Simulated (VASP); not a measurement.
# Pt3W (I4/mmm) in VASP: notebook

Pt3W is run at these levels: PBEsol; tasks: single point.

All numbers are computed with VASP 6.6.1; they aren't measurements. Logs are shortened: lines on timing, memory, paths and dates and some standing lists are left out, and cuts for length are marked.

### Step 1. The cell of the first run

The structure is tetragonal, space group I4/mmm (No. 139). The conventional cell has a = 3.816 Å, b = 3.816 Å, c = 7.873 Å, α = 90.00°, β = 90.00°, γ = 90.00°. Within 3.6 Å of Pt (site symmetry 4/mmm) lie 4 W at 2.70 Å and 8 Pt at 2.74 Å. Pt (site symmetry -4m2) has 8 Pt at 2.70 to 2.74 Å and 4 W at 2.74 Å within 3.6 Å. Within 3.6 Å of W (site symmetry 4/mmm) lie 12 Pt at 2.70 to 2.74 Å.

### Step 2. Single point, PBEsol (14.33 Å³/atom)

The input, INCAR:

```
PREC = Accurate ; ENCUT = 520
EDIFF = 1E-7 ; ISMEAR = -1
SIGMA = 0.05 ; LREAL = F
LASPH = T ; NELM = 100
ALGO = Fast ; ISIF = 2
LWAVE = F ; LCHARG = F
GGA = PS ; NBANDS = 30
```

The input, KPOINTS:

```
Automatic mesh
0
Gamma
  10 10 10
```

The input, POSCAR:

```
Pt3W
1.0
   -1.9081393762      1.9081393762      3.9363109943
    1.9081393762     -1.9081393762      3.9363109943
    1.9081393762      1.9081393762     -3.9363109943
Pt W
3 1
Direct
    0.5000000000      0.5000000000      0.0000000000
    0.2500000000      0.7500000000      0.5000000000
    0.7500000000      0.2500000000      0.5000000000
    0.0000000000      0.0000000000      0.0000000000
```

Potentials or basis: VASP PAW PBE potentials, release 64 (Pt, W_sv).

Launch:

```sh
cat potpaw_PBE.64/Pt/POTCAR potpaw_PBE.64/W_sv/POTCAR > POTCAR
mpirun -np 1 vasp_std > vasp.out
```

OUTCAR:

```text
PREC = Accurate
   ENCUT = 520
   EDIFF = 1E-7
   ISMEAR = -1
   LREAL = F
   LASPH = T
   NELM = 100
   ISIF = 2
   GGA = PS

 ion  position               nearest neighbor table
   1  0.500  0.500  0.000-   4 2.70   4 2.70   4 2.70   4 2.70   2 2.74   2 2.74   3 2.74   3 2.74
                             3 2.74   2 2.74   3 2.74   2 2.74
   2  0.250  0.750  0.500-   3 2.70   3 2.70   3 2.70   3 2.70   4 2.74   4 2.74   1 2.74   1 2.74
                             4 2.74   1 2.74   4 2.74   1 2.74
   3  0.750  0.250  0.500-   2 2.70   2 2.70   2 2.70   2 2.70   1 2.74   1 2.74   4 2.74   4 2.74
                             4 2.74   1 2.74   4 2.74   1 2.74
   4  0.000  0.000  0.000-   1 2.70   1 2.70   1 2.70   1 2.70   3 2.74   3 2.74   2 2.74   2 2.74
                             3 2.74   2 2.74   3 2.74   2 2.74

  LATTYP: Found a body centered tetragonal cell.
 ALAT       =     3.8162787524
 C/A-ratio  =     2.0629053849

  Lattice vectors:

 A1 = (  -1.9081393762,   1.9081393762,   3.9363109943)
 A2 = (   1.9081393762,  -1.9081393762,   3.9363109943)
 A3 = (   1.9081393762,   1.9081393762,  -3.9363109943)

Analysis of symmetry for initial positions (statically):
=====================================================================
 Subroutine PRICEL returns:
 Original cell was already a primitive cell.

 Routine SETGRP: Setting up the symmetry group for a
 body centered tetragonal supercell.

 Subroutine GETGRP returns: Found 16 space group operations
 (whereof 16 operations were pure point group operations)
 out of a pool of 16 trial point group operations.

The static configuration has the point symmetry D_4h.

Analysis of symmetry for dynamics (positions and initial velocities):
=====================================================================
 Subroutine PRICEL returns:
 Original cell was already a primitive cell.

 Routine SETGRP: Setting up the symmetry group for a
 body centered tetragonal supercell.

 Subroutine GETGRP returns: Found 16 space group operations
 (whereof 16 operations were pure point group operations)
 out of a pool of 16 trial point group operations.

The dynamic configuration has the point symmetry D_4h.

 Subroutine INISYM returns: Found 16 space group operations
 (whereof 16 operations are pure point group operations),
 and found     1 'primitive' translations

----------------------------------------------------------------------------------------

                                     Primitive cell

  volume of cell :      57.3284

  direct lattice vectors                    reciprocal lattice vectors
    -1.908139376  1.908139376  3.936310994     0.000000000  0.262035366  0.127022484
     1.908139376 -1.908139376  3.936310994     0.262035366  0.000000000  0.127022484
     1.908139376  1.908139376 -3.936310994     0.262035366  0.262035366  0.000000000

  length of vectors
     4.772476925  4.772476925  4.772476925     0.291199664  0.291199664  0.370573969

  position of ions in fractional coordinates (direct lattice)
     0.500000000  0.500000000  0.000000000
     0.250000000  0.750000000  0.500000000
     0.750000000  0.250000000  0.500000000
     0.000000000  0.000000000  0.000000000

  ion indices of the primitive-cell ions
   primitive index   ion index
                 1           1
                 2           2
                 3           3
                 4           4

----------------------------------------------------------------------------------------

 KPOINTS: Automatic mesh

Automatic generation of k-mesh.
 Grid dimensions read from file:
 generate k-points for:   10   10   10

 Generating k-lattice:

  Cartesian coordinates                     Fractional coordinates (reciprocal lattice)
     0.000000000  0.026203537  0.012702248     0.100000000  0.000000000  0.000000000
     0.026203537  0.000000000  0.012702248     0.000000000  0.100000000  0.000000000
     0.026203537  0.026203537  0.000000000     0.000000000  0.000000000  0.100000000

  Length of vectors
     0.029119966  0.029119966  0.037057397

  Shift w.r.t. Gamma in fractional coordinates (k-lattice)
     0.000000000  0.000000000  0.000000000

 Subroutine IBZKPT returns following result:
 ===========================================

 Found    102 irreducible k-points:

 Following reciprocal coordinates:
            Coordinates               Weight
  0.000000  0.000000  0.000000      1.000000
  0.100000 -0.000000  0.000000      8.000000
  0.200000 -0.000000  0.000000      8.000000
  0.300000 -0.000000  0.000000      8.000000
  0.400000 -0.000000  0.000000      8.000000
  0.500000 -0.000000  0.000000      4.000000
[... 16 lines left out ...]
  0.300000  0.300000  0.000000      8.000000
  0.400000  0.300000  0.000000     16.000000
 [... further k-points ...]
   k-points           NKPTS =    102   k-points in BZ     NKDIM =    102   number of bands    NBANDS=     30
   number of dos      NEDOS =    301   number of ions     NIONS =      4
   total plane-waves  NPLWV =  46656
   dimension x,y,z NGX =    36 NGY =   36 NGZ =   36
   dimension x,y,z NGXF=    72 NGYF=   72 NGZF=   72
   ions per type =               3   1
   NGX,Y,Z   is equivalent  to a cutoff of  12.54, 12.54, 12.54 a.u.
   NGXF,Y,Z  is equivalent  to a cutoff of  25.08, 25.08, 25.08 a.u.
 SYSTEM =  unknown system
   PREC   = accura    normal or accurate (medium, high low for compatibility)
   ISTART =      0    job   : 0-new  1-cont  2-samecut
   ICHARG =      2    charge: 1-file 2-atom 10-const
   ISPIN  =      1    spin polarized calculation?
   LNONCOLLINEAR =      F non collinear calculations
   LSORBIT =      F    spin-orbit coupling
   LASPH  =      T    aspherical Exc in radial PAW
   ENCUT  =  520.0 eV  38.22 Ry    6.18 a.u.   8.87  8.87  8.87*2*pi/ulx,y,z
   NELM   =    100;   NELMIN=  2; NELMDL= -5     # of ELM steps
   EDIFF  = 0.1E-06   stopping-criterion for ELM
   LREAL  =      F    real-space projection
   EDIFFG = 0.1E-05   stopping-criterion for IOM
   NSW    =      0    number of steps for IOM
   IBRION =     -1    ionic relax: 0-MD 1-quasi-New 2-CG
   NFREE  =      0    steps in history (QN), initial steepest desc. (CG)
   ISIF   =      2    stress and relaxation
   ISYM   =      2    0-nonsym 1-usesym 2-fastsym
   POTIM  = 0.5000    time-step for ionic-motion
   TEBEG  =    0.0;   TEEND  =   0.0 temperature during run
   PSTRESS=    0.0 pullay stress
   NELECT =      44.0000    total number of electrons
   NUPDOWN=      -1.0000    fix difference up-down
   EMIN   =  10.00;   EMAX   =-10.00  energy-range for DOS
   EFERMI =   0.00;   METHOD = LEGACY
   ISMEAR =    -1;   SIGMA  =   0.05  broadening in eV -4-tet -1-fermi 0-gaus
   EFERMI_NEDOS =   21; number of points for ismear=-14 and -15
   IALGO  =     68    algorithm
   IMIX   =      4    mixing-type and parameters
     AMIX     =   0.40;   BMIX     =  1.00
     AMIX_MAG =   1.60;   BMIX_MAG =  1.00
  volume/ion in A,a.u.               =      14.33        96.72
  Fermi-wavevector in a.u.,A,eV,Ry     =   1.498888  2.832488 30.567738  2.246665
  Thomas-Fermi vector in A             =   2.610589
   LORBIT       =      0    0 simple, 1 ext, 2 COOP (PROOUT), +10 PAW based schemes
   GGA     = PS    functional components
   LHFCALC =     F    Hartree Fock is set to
   AEXX    =    0.0000 exact exchange contribution
   IVDW    =     0    specifies the selected vdW correction
   LEPSILON=     F    determine dielectric tensor
   LRPA    =     F    only Hartree local field effects (RPA)
 non-spin polarized calculation
 RMM-DIIS sequential band-by-band and
  energy-cutoff  :      520.00
  volume of cell :       57.33
 maximum number of plane-waves:      1564
   NGX = 17   NGY = 17   NGZ = 17

 number of electron      44.0000003 magnetization

 Free energy of the ion-electron system (eV)
  ---------------------------------------------------
  ext. energy  EPLUGINS =         0.00000000
  ---------------------------------------------------
  free energy    TOTEN  =       -35.67773286 eV

  energy without entropy =      -35.65670064  energy(sigma->0) =      -35.66721675

 E-fermi :  12.7818     XC(G=0): -14.0449

 val. band max:       12.7795537264   @ k =   0.3000   0.2000   0.1000
 cond. band min:      12.7900231157   @ k =  -0.4000   0.2000   0.1000
 fundamental gap:      0.0104693893
 Fermi energy:        12.7817953061

 k-point     1 :       0.0000    0.0000    0.0000
  band No.  band energies     occupation
      1     -62.0845      2.00000
      2     -26.3484      2.00000
      3     -26.2320      2.00000
      4     -26.2320      2.00000
      5       1.5391      2.00000
      6       4.6677      2.00000
[... 22 lines left out ...]
     29      21.3165      0.00000
     30      21.7826      0.00000

 k-point     2 :       0.1000   -0.0000    0.0000
  band No.  band energies     occupation
      1     -62.0844      2.00000
      2     -26.3487      2.00000
      3     -26.2353      2.00000
      4     -26.2326      2.00000
      5       1.7262      2.00000
      6       4.8004      2.00000
[... 22 lines left out ...]
     29      21.4458      0.00000
     30      21.9389      0.00000

 k-point     3 :       0.2000   -0.0000    0.0000
  band No.  band energies     occupation
      1     -62.0841      2.00000
      2     -26.3496      2.00000
      3     -26.2439      2.00000
      4     -26.2342      2.00000
      5       2.2671      2.00000
      6       5.1826      2.00000
[... 22 lines left out ...]
     29      21.8850      0.00000
     30      21.9233      0.00000

 k-point     4 :       0.3000   -0.0000    0.0000
  band No.  band energies     occupation
      1     -62.0837      2.00000
      2     -26.3507      2.00000
      3     -26.2545      2.00000
      4     -26.2361      2.00000
      5       3.0990      2.00000
      6       5.7562      2.00000
[... 616 lines left out ...]
     29      19.3957      0.00000
     30      19.4381      0.00000

 k-point    23 :       0.3000    0.3000    0.0000
  band No.  band energies     occupation
      1     -62.0834      2.00000
      2     -26.3516      2.00000
      3     -26.2536      2.00000
      4     -26.2462      2.00000
      5       4.2078      2.00000
      6       5.5503      2.00000
[... 22 lines left out ...]
     29      20.3386      0.00000
     30      21.1861      0.00000

 k-point    24 :       0.4000    0.3000    0.0000
  band No.  band energies     occupation
      1     -62.0834      2.00000
      2     -26.3510      2.00000
      3     -26.2555      2.00000
      4     -26.2483      2.00000
      5       4.5232      2.00000
      6       5.3060      2.00000
[... 22 lines left out ...]
     29      20.1748      0.00000
     30      21.2028      0.00000

 [... further k-points ...]
[... 5 lines left out ...]
  --------------------------------------------------------------------------------------
  -------------------------------------------------------------------------------------
  Total        5.7250924      5.7250924      5.6591774      0.0000000      0.0000000      0.0000000
  in kB      160.0012967    160.0012967    158.1591464      0.0000000      0.0000000      0.0000000
  external PRESSURE =     159.3872466 kB  Pullay stress =       0.0000000 kB

 VOLUME and BASIS-vectors are now :
 -----------------------------------------------------------------------------
  energy-cutoff  :      520.00
  volume of cell :       57.33
      direct lattice vectors                 reciprocal lattice vectors
    -1.908139376  1.908139376  3.936310994     0.000000000  0.262035366  0.127022484
     1.908139376 -1.908139376  3.936310994     0.262035366  0.000000000  0.127022484
     1.908139376  1.908139376 -3.936310994     0.262035366  0.262035366  0.000000000

 POSITION                                       TOTAL-FORCE (eV/Angst)
 -----------------------------------------------------------------------------------
      0.00000      0.00000      3.93631        -0.000000      0.000000      0.000000
      1.90814      0.00000      1.96816        -0.000000      0.000000     -0.000000
      0.00000      1.90814      1.96816         0.000000     -0.000000      0.000000
      0.00000      0.00000      0.00000        -0.000000      0.000000      0.000000
 -----------------------------------------------------------------------------------
    total drift:                               -0.000000      0.000000      0.000000

  FREE ENERGIE OF THE ION-ELECTRON SYSTEM (eV)
  ---------------------------------------------------
  free  energy   TOTEN  =       -35.6777328649 eV

  energy  without entropy=      -35.6567006416  energy(sigma->0) =      -35.66721675
```

It took 3.5 min on 1 thread of Intel Xeon 6975P-C, shared host; peak memory 0.32 GiB.

Results:

| Item | Value |
| --- | --- |
| Free energy | -35.6777 eV |
| Pressure | 15.9 GPa |
| Band gap on the k mesh | zero (bands 22 and 23 overlap by 2.29 eV) |

Stress tensor (GPa, compression positive):
```
16.00  0.00  0.00
 0.00 16.00  0.00
 0.00  0.00 15.82
```

Levels at points of the mesh, in eV from the Fermi level:
```
           k point  band 18  band 19  band 20  band 21  band 22  band 23  band 24  band 25  band 26  band 27
(0.00, 0.00, 0.00)    -2.51    -1.62    -0.28     0.18     1.09     1.38     1.61     1.61     3.38     7.05
(0.50, 0.00, 0.00)    -2.82    -2.68    -1.85    -1.04    -0.81    -0.47     0.15     1.48     1.92     3.67
(0.50, 0.50, 0.00)    -2.42    -1.99    -1.09    -1.08    -0.77     0.76     1.33     1.38     1.75     1.76
(0.50, 0.50, 0.50)    -1.62    -1.38    -0.71     0.18     1.68     1.70     1.70     1.79     2.04     2.04
```

Caveat: the cell stands under pressure; the PAW data sets were made with another functional, which shifts forces and pressure a little; spin-orbit coupling is left out, which moves the levels of the heavy elements.

### Step 3. Single point, PBEsol (14.64 Å³/atom)

This run uses another cell than the first one, of 14.64 Å³/atom.

The input, INCAR:

```
ALGO = Fast ; EDIFF = 1E-6
ENCUT = 520 ; GGA = PS
ISIF = 2 ; ISMEAR = -1
LASPH = True ; LCHARG = False
LREAL = False ; LWAVE = False
NBANDS = 30 ; NELM = 80
PREC = Accurate ; SIGMA = 0.05
```

The input, KPOINTS:

```
k-points
0
Gamma
  10 10 10
```

The input, POSCAR:

```
Pt3W
1.0
   -1.9215774202      1.9215774202      3.9640324076
    1.9215774202     -1.9215774202      3.9640324076
    1.9215774202      1.9215774202     -3.9640324076
Pt W
3 1
Direct
    0.5000000000      0.5000000000      0.0000000000
    0.2500000000      0.7500000000      0.5000000000
    0.7500000000      0.2500000000      0.5000000000
    0.0000000000      0.0000000000      0.0000000000
```

Potentials or basis: VASP PAW PBE potentials, release 64 (Pt, W_sv).

Launch:

```sh
cat potpaw_PBE.64/Pt/POTCAR potpaw_PBE.64/W_sv/POTCAR > POTCAR
mpirun -np 1 vasp_std > vasp.out
```

OUTCAR:

```text
EDIFF = 1E-6
   ENCUT = 520
   GGA = PS
   ISIF = 2
   ISMEAR = -1
   LASPH = True
   LREAL = False
   NELM = 80
   PREC = Accurate

 ion  position               nearest neighbor table
   1  0.500  0.500  0.000-   4 2.72   4 2.72   4 2.72   4 2.72   2 2.76   2 2.76   3 2.76   3 2.76
                             3 2.76   2 2.76   3 2.76   2 2.76
   2  0.250  0.750  0.500-   3 2.72   3 2.72   3 2.72   3 2.72   4 2.76   4 2.76   1 2.76   1 2.76
                             4 2.76   1 2.76   4 2.76   1 2.76
   3  0.750  0.250  0.500-   2 2.72   2 2.72   2 2.72   2 2.72   1 2.76   1 2.76   4 2.76   4 2.76
                             4 2.76   1 2.76   4 2.76   1 2.76
   4  0.000  0.000  0.000-   1 2.72   1 2.72   1 2.72   1 2.72   3 2.76   3 2.76   2 2.76   2 2.76
                             3 2.76   2 2.76   3 2.76   2 2.76

  LATTYP: Found a body centered tetragonal cell.
 ALAT       =     3.8431548404
 C/A-ratio  =     2.0629053849

  Lattice vectors:

 A1 = (  -1.9215774202,   1.9215774202,   3.9640324076)
 A2 = (   1.9215774202,  -1.9215774202,   3.9640324076)
 A3 = (   1.9215774202,   1.9215774202,  -3.9640324076)

Analysis of symmetry for initial positions (statically):
[... 180 lines left out ...]
 cond. band min:      12.3839984665   @ k =  -0.4000   0.2000   0.1000
 fundamental gap:      0.0101930334
 Fermi energy:        12.3787058634

 k-point     1 :       0.0000    0.0000    0.0000
  band No.  band energies     occupation
      1     -62.5206      2.00000
      2     -26.7650      2.00000
      3     -26.6478      2.00000
      4     -26.6478      2.00000
      5       1.3558      2.00000
      6       4.4991      2.00000
[... 781 lines left out ...]
     29      19.5967      0.00000
     30      20.6281      0.00000

 [... further k-points ...]

------------------------ aborting loop because EDIFF is reached ----------------------------------------

  FORCE on cell =-STRESS in cart. coord.  units (eV):
  Direction    XX          YY          ZZ          XY          YZ          ZX
  --------------------------------------------------------------------------------------
  -------------------------------------------------------------------------------------
  Total        2.9279354      2.9279354      2.8754923      0.0000000      0.0000000      0.0000000
  in kB       80.1233525     80.1233525     78.6882398      0.0000000      0.0000000      0.0000000
  external PRESSURE =      79.6449816 kB  Pullay stress =       0.0000000 kB

 VOLUME and BASIS-vectors are now :
 -----------------------------------------------------------------------------
  energy-cutoff  :      520.00
  volume of cell :       58.55
      direct lattice vectors                 reciprocal lattice vectors
    -1.921577420  1.921577420  3.964032408     0.000000000  0.260202891  0.126134186
     1.921577420 -1.921577420  3.964032408     0.260202891  0.000000000  0.126134186
     1.921577420  1.921577420 -3.964032408     0.260202891  0.260202891  0.000000000

 POSITION                                       TOTAL-FORCE (eV/Angst)
 -----------------------------------------------------------------------------------
      0.00000      0.00000      3.96403         0.000000      0.000000     -0.000000
      1.92158      0.00000      1.98202         0.000000     -0.000000     -0.000000
      0.00000      1.92158      1.98202        -0.000000     -0.000000      0.000000
      0.00000      0.00000      0.00000         0.000000      0.000000     -0.000000
 -----------------------------------------------------------------------------------
    total drift:                               -0.000000      0.000000      0.000000

  FREE ENERGIE OF THE ION-ELECTRON SYSTEM (eV)
  ---------------------------------------------------
  free  energy   TOTEN  =       -35.7691750215 eV

  energy  without entropy=      -35.7477234922  energy(sigma->0) =      -35.75844926
```

OSZICAR:

```text
N       E                     dE             d eps       ncg     rms          rms(c)
DAV:   1     0.352252477403E+03    0.35225E+03   -0.22409E+04  6120   0.153E+03
DAV:   2    -0.229646084606E+02   -0.37522E+03   -0.35836E+03  6668   0.400E+02
DAV:   3    -0.378786169856E+02   -0.14914E+02   -0.14469E+02  6932   0.763E+01
DAV:   4    -0.380563847181E+02   -0.17777E+00   -0.17755E+00  6818   0.838E+00
DAV:   5    -0.380585356761E+02   -0.21510E-02   -0.21509E-02  6902   0.980E-01    0.316E+01
RMM:   6    -0.361500944065E+02    0.19084E+01   -0.30308E+00  6209   0.109E+01    0.146E+01
RMM:   7    -0.359327580403E+02    0.21734E+00   -0.17225E+00  6529   0.740E+00    0.406E+00
RMM:   8    -0.357839257449E+02    0.14883E+00   -0.25379E-01  6830   0.278E+00    0.251E+00
RMM:   9    -0.357744993533E+02    0.94264E-02   -0.44389E-02  7098   0.116E+00    0.925E-01
RMM:  10    -0.357698336949E+02    0.46657E-02   -0.12855E-02  7057   0.712E-01    0.291E-01
RMM:  11    -0.357691353998E+02    0.69830E-03   -0.21182E-03  7251   0.292E-01    0.835E-02
RMM:  12    -0.357691753719E+02   -0.39972E-04   -0.43430E-04  7910   0.105E-01    0.597E-02
RMM:  13    -0.357691754343E+02   -0.62388E-07   -0.92968E-05  7040   0.634E-02    0.331E-02
RMM:  14    -0.357691747452E+02    0.68910E-06   -0.23640E-05  7316   0.303E-02    0.790E-03
RMM:  15    -0.357691750215E+02   -0.27637E-06   -0.45824E-06  5522   0.121E-02
   1 F= -.35769175E+02 E0= -.35758449E+02  d E =-.214515E-01
```

It took 3.5 min on 1 thread of Intel Xeon 6975P-C, shared host; peak memory 0.32 GiB.

What came out:

```yaml
Free_energy: -35.7692 eV
Pressure: 8.0 GPa
Band_gap_on_the_k_mesh: zero (bands 22 and 23 overlap by 2.22 eV)
```

Stress tensor (GPa, compression positive):
```
8.01 0.00 0.00
0.00 8.01 0.00
0.00 0.00 7.87
```

Caveat: the cell stands under pressure; the PAW data sets were made with another functional, which shifts forces and pressure a little; spin-orbit coupling is left out, which moves the levels of the heavy elements.
